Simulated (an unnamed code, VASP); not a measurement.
# Cross-check of La2O3 between VASP and the unnamed code, part 2 of 2

Aim: how closely do two programs agree when they are given the same cell, functional and k mesh? The cell is taken from a series of runs on this material, whose earlier steps may have relaxed, scaled, displaced or heated it; both programs get it as it stands.

VASP 6.6.1 and the unnamed code.

So far: The starting structure; VASP: G0W0 gap, PBE.

## 3. The unnamed code: G0W0 gap, PBE

Level of this step: the unnamed code beside VASP: G0W0 on Kohn-Sham DFT, plane waves, PBE (unnamed code).

Unnamed-code runs on norm-conserving files, of PseudoDojo where its log says so.

The same cell, functional and mesh now go to the unnamed code.

File input.yaml:

```yaml
crystal:
  lattice:
    - [3.930777878, 0.0, 0.0]
    - [-1.965388939, 3.404153499, 0.0]
    - [0.0, 0.0, 6.11195352]
  atoms:
    - { symbol: La, position: [0.6666666667, 0.3333333333, 0.75376432] }
    - { symbol: La, position: [0.3333333333, 0.6666666667, 0.24623568] }
    - { symbol: O, position: [0.6666666667, 0.3333333333, 0.35410935] }
    - { symbol: O, position: [0.3333333333, 0.6666666667, 0.64589065] }
    - { symbol: O, position: [0.0, 0.0, 0.0] }
kpoints:
  mp_grid: { grid: [3, 3, 2] }
hamiltonian:
  xc: pbe
  pseudopotentials: { kind: nc, accuracy: standard }
scf:
  occupations: { method: fixed }
gw:
  n_empty_bands: 166
  ecut_chi: 176.87
  qp_bands: [v2, c2]
  qp_kpoints:
    - [0.3333333333333, 0.0, 0.5]
    - [0.3333333333333, 0.3333333333333, 0.0]
    - [0.0, 0.0, 0.0]
  screening: { model: godby_needs }
  pair_densities: pseudo
  plasmon_pole_fit_frequency: 25.9689
basis:
  ecutwfc: 1360.57
```

On the command line:

```
$ dft run input.yaml --threads 8 --pin off --max-ram 14745MiB --backend cpu --events-out ev --progress --plain --runs-dir out
```

Numbers of over 12 decimals in the logs are rounded to 6 here.

The program printed:

```text
Warning: basis.ecutwfc = 1360.57 eV is below the records' recommended 1496.626244 eV, and the density's cutoff is lower with it unless basis.ecutrho_ratio is high enough to keep the records' density cutoff: compare with a run at a higher cutoff
Engine: dft, x86_64-unknown-linux-gnu
Pseudopotentials: kind: nc
Pseudopotential: La, nc, valence charge 11, recommended cutoff 1496.626244 eV (normal), La.nc.paw (PseudoDojo's, or run here from an input of PseudoDojo's; its table is named by hamiltonian.pseudopotentials.accuracy)
Pseudopotential: O, nc, valence charge 6, recommended cutoff 1142.878222 eV (normal), O.nc.paw (PseudoDojo's, or run here from an input of PseudoDojo's; its table is named by hamiltonian.pseudopotentials.accuracy)
Functional definition: PBE
  parameter kappa = 0.804
  parameter beta = 0.066725
  exchange = pbe_x(kappa = kappa, mu = beta*pi^2/3)
  correlation = pbe_c(beta = beta)
Crystal: 5 atoms, lattice volume = 81.784 Å³
Basis set: ecut = 1360.57 eV, 9367 PW (Γ)
Bands: 25, of which v1, the nominal top of the filled ones, is band 20 counted from 1 (19 counted from 0)
Symmetry: 12 space group operations
Space group: P-3m1 (ITA 164), of the structure as read, at distance tolerance 4.3e-5 Å
k-points: 6 of 18
Non-local potential: La, projectors of the file, l = 0: 2, l = 1: 2, l = 2: 2, l = 3: 2
Non-local potential: O, projectors of the file, l = 0: 2, l = 1: 2, l = 2: 1
Initial density: superposition of atomic densities (chi_scale 0.1, normalization cell, long waves kept (reshape's long-wave potential 0.03 eV rms))
Initial wavefunctions: pseudopotential atomic-orbital guess
Functional: x = pbe(κ = 0.804, μ = 0.219515), c = pbe(β = 0.066725)
SCF iter   1: F=—  HF=-3272.130068 eV  |F-HF|=—  |Δ(HF+E_count)|=         —  Δρ=6.82e-2  dr2=3.98e0  ethr=3.10e-3  ⟨swp⟩=13.5  Hψ=1260  notcnv=0  defer=21
preconditioner: auto → Resta (q_TF=auto, 2.422 Å⁻¹)  ε∞=5.3  [insulator: Δε(μ)=2.809 eV  Ē_g=11.896 eV  n_scr=22 (ndim 8)  ℏωp=24.6 eV  f_vac=0.000  ε∞_Penn≈5.3]
SCF iter   2: F=—  HF=-3271.311728 eV  |F-HF|=—  |Δ(HF+E_count)|=   8.18e-1  Δρ=2.93e-2  dr2=1.01e0  ethr=3.10e-3  ⟨swp⟩=6.2  Hψ=442  notcnv=0  defer=13
SCF iter   3: F=—  HF=-3271.132839 eV  |F-HF|=—  |Δ(HF+E_count)|=   1.79e-1  Δρ=1.57e-2  dr2=2.84e-1  ethr=2.51e-3  ⟨swp⟩=4.5  Hψ=286  notcnv=0  defer=13
SCF iter   4: F=—  HF=-3271.118325 eV  |F-HF|=—  |Δ(HF+E_count)|=   1.45e-2  Δρ=5.45e-3  dr2=2.51e-2  ethr=7.10e-4  ⟨swp⟩=6.0  Hψ=341  notcnv=0  defer=20
SCF iter   5: F=—  HF=-3271.138086 eV  |F-HF|=—  |Δ(HF+E_count)|=   1.98e-2  Δρ=4.67e-3  dr2=1.82e-2  ethr=6.28e-5  ⟨swp⟩=6.2  Hψ=363  notcnv=0  defer=20
SCF iter   6: F=—  HF=-3271.137824 eV  |F-HF|=—  |Δ(HF+E_count)|=   2.62e-4  Δρ=9.57e-4  dr2=8.50e-4  ethr=4.54e-5  ⟨swp⟩=6.2  Hψ=326  notcnv=0  defer=18
SCF iter   7: F=—  HF=-3271.138738 eV  |F-HF|=—  |Δ(HF+E_count)|=   9.15e-4  Δρ=5.95e-4  dr2=3.10e-4  ethr=2.12e-6  ⟨swp⟩=7.0  Hψ=405  notcnv=0  defer=23
SCF iter   8: F=—  HF=-3271.138749 eV  |F-HF|=—  |Δ(HF+E_count)|=   1.07e-5  Δρ=1.19e-4  dr2=1.48e-5  ethr=7.74e-7  ⟨swp⟩=4.5  Hψ=390  notcnv=0  defer=17
SCF iter   9: F=—  HF=-3271.138753 eV  |F-HF|=—  |Δ(HF+E_count)|=   4.51e-6  Δρ=4.74e-5  dr2=2.93e-6  ethr=3.70e-8  ⟨swp⟩=2.7  Hψ=303  notcnv=0  defer=16
SCF iter  10: F=—  HF=-3271.138753 eV  |F-HF|=—  |Δ(HF+E_count)|=   2.22e-7  Δρ=1.12e-5  dr2=1.44e-7  ethr=7.33e-9  ⟨swp⟩=3.8  Hψ=292  notcnv=0  defer=16
SCF iter  11: F=-3271.138753 eV  HF=-3271.138753 eV  |F-HF|=5.91e-11  |Δ(HF+E_count)|=   4.24e-9  Δρ=1.47e-6  dr2=1.44e-9  ethr=2.50e-10  ⟨swp⟩=74.0  Hψ=2857  notcnv=0
the search or the solves at the SCF's close seem to have found levels that the self-consistency loop had missed (the run counts 1). By its estimate they hold under 1e-12 electrons; where the run keeps them, the occupations were computed again with them
SCF 1 converged in 11 iterations: F = -3271.138753 eV  dr2 = 1.44e-9
NSCF: frozen V_eff on 6 k-points
G₀W₀ screening: q 1/6
[... further progress lines ...]
NSCF: frozen V_eff on 1 k-points
NSCF: frozen V_eff on 1 k-points
SCF converged after 11 iterations
Free energy (F): -3271.138753 eV
Harris-Foulkes:  -3271.138753 eV  (|F-HF|=5.91e-11)
Internal energy: -3271.138753 eV  (E = F + TS)
E sigma→0 (E₀):  -3271.138753 eV
Fermi energy:    9.791623 eV
--- Per-component energies (eV) ---
  E_band       = 0.112442
  E_kinetic    = 1375.423225
  E_local      = -1699.424573  (includes V_loc(G=0)·N_el)
  E_nonlocal   = -11.664773
  E_hartree    = 531.192806
  E_xc         = -802.222991
  E_vxc        = -726.606703  (∫ρ·V_xc dr)
  E_ewald      = -2664.442448
  E_smearing   = -0.000000  (= −TS)
  E_closure    = 0.000000  (closes the sum)
  Σ components = -3271.138753   (vs F -3271.138753, Δ=0.00e0)
--- Band table (eV; the first three rows and the last of 6) ---
  k-point 0: bands = [... 16 lower, 8.2135, 9.4844, 9.4844, 9.7464, 14.1614, 14.4404, 14.4404, 15.0213, ... 1 higher]
  k-point 1: bands = [... 16 lower, 8.8604, 9.0845, 9.5796, 9.5796, 14.5257, 14.5591, 14.5591, 14.7876, ... 1 higher]
  k-point 2: bands = [... 16 lower, 8.9223, 9.0556, 9.5213, 9.5944, 13.8829, 14.5359, 14.9047, 15.0307, ... 1 higher]
  k-point 5: bands = [... 16 lower, 9.3044, 9.5877, 9.5877, 9.6349, 14.1164, 14.6899, 14.7449, 14.7449, ... 1 higher]
--- G₀W₀: ω_p = 25.9689 eV, 18 q-points, 166 empty bands' worth ---
  eigenvalues of the whole cell's RPA ε∞ on this k-mesh (on a slab, of 1 + 4πα/V) = 4.5179, 4.5762, 4.5762; static W/v taken at q = 0 is 0.219349
  GN-PPA: 1006486/3451229 pairs with Re ω̃² < 0 across q-mesh
  bands read: the sum over 186 bands ends inside a degenerate multiplet in 1 slot, whose members it reads at an even weight; the widest, k=0: bands 186 to 187 (counted from 1) at 1/2 each
    ik  band        ε_KS         Σx   Σc(E_QP)       V_xc       Z   E_QP_lin       E_QP  E_QP is
     0    19      9.4844   -23.2462     4.5054   -18.3624  0.7650     9.1054     9.1060  root
     0    20      9.7464   -23.7334     4.5187   -18.9208  0.7673     9.4519     9.4524  root
     0    21     14.1614    -3.8875    -6.1092   -11.8202  0.8122    16.0065    15.9849  root
     0    22     14.4404    -4.8569    -6.0973   -12.6861  0.8093    16.1950    16.1724  root
     3    19      9.5380   -23.4323     4.5813   -18.4791  0.7649     9.1657     9.1662  root
     3    20      9.7916   -23.8454     4.5174   -18.9918  0.7661     9.4547     9.4555  root
     3    21     14.2590    -5.5620    -6.1332   -13.7765  0.8013    16.3692    16.3403  root
     3    22     14.6212    -5.1016    -6.3912   -13.6934  0.8002    16.8540    16.8218  root
     4    19      9.0764   -23.0191     4.7570   -17.7247  0.7629     8.5393     8.5390  root
     4    20      9.7522   -24.0230     4.4313   -19.2320  0.7729     9.3918     9.3925  root
     4    21     13.7355    -6.1307    -4.5317   -11.5189  0.8221    14.5958    14.5920  root
     4    22     14.5772    -4.8228    -6.7867   -13.9836  0.7972    16.9936    16.9513  root
```

The job ended after 4.5 s (8 threads of AMD EPYC 9R45 (Zen 5), shared host; peak memory 1.7 GiB).

In the SCF lines HF is the Harris–Foulkes energy and dr2 the Hartree energy of the density residual, in eV; the loop may stop once dr2 is under the threshold and the program's other checks hold. Hψ counts applications of the Hamiltonian.

## 4. Differences

Known differences besides the potentials themselves: fixed occupations in the unnamed code, narrow Gaussian smearing in VASP; VASP integrates the frequencies in full, the unnamed code fits a plasmon pole; the cutoff is 1360.57 eV in the unnamed code and 440 eV in VASP; the unnamed code's G0W0 levels solve the quasiparticle equation, VASP's are linearised; the unnamed code's log warns that its cutoff lies below the recommended one. Total energies have different zeros and are not compared.

Both answers:

```csv
quantity,unnamed code,VASP,difference
G0W0 gap on the mesh (eV),5.14,5.42,-0.28
Kohn-Sham gap under it (eV),3.94,3.93,+0.01
```

## 5. Outcome

```json
{"difference in G0W0 gap on the mesh (G0W0 gap, PBE)": "-0.28 eV"}
```

The difference in G0W0 gap on the mesh is -0.28 eV (G0W0 gap, PBE). What causes the difference of the G0W0 gap, PBE pair stays open here. Such differences can come from data sets, numerical settings and the points named under the comparisons, not from the functional's error against experiment.

[Lines on the potential files, build, host, timing and source positions are cut from VASP's logs without a mark.]

[Logs are printed without paths, hosts, clocks, repeated set-up lines and the standing remarks that a program may print on its own settings, such as how far it seeks lower states.]

[Hosts, paths, dates, database ids (printed as entryN), source tags and the programs' standing remarks are cut or masked in the printed files.]

[VASP runs that did not converge can be left out without a line of their own.]
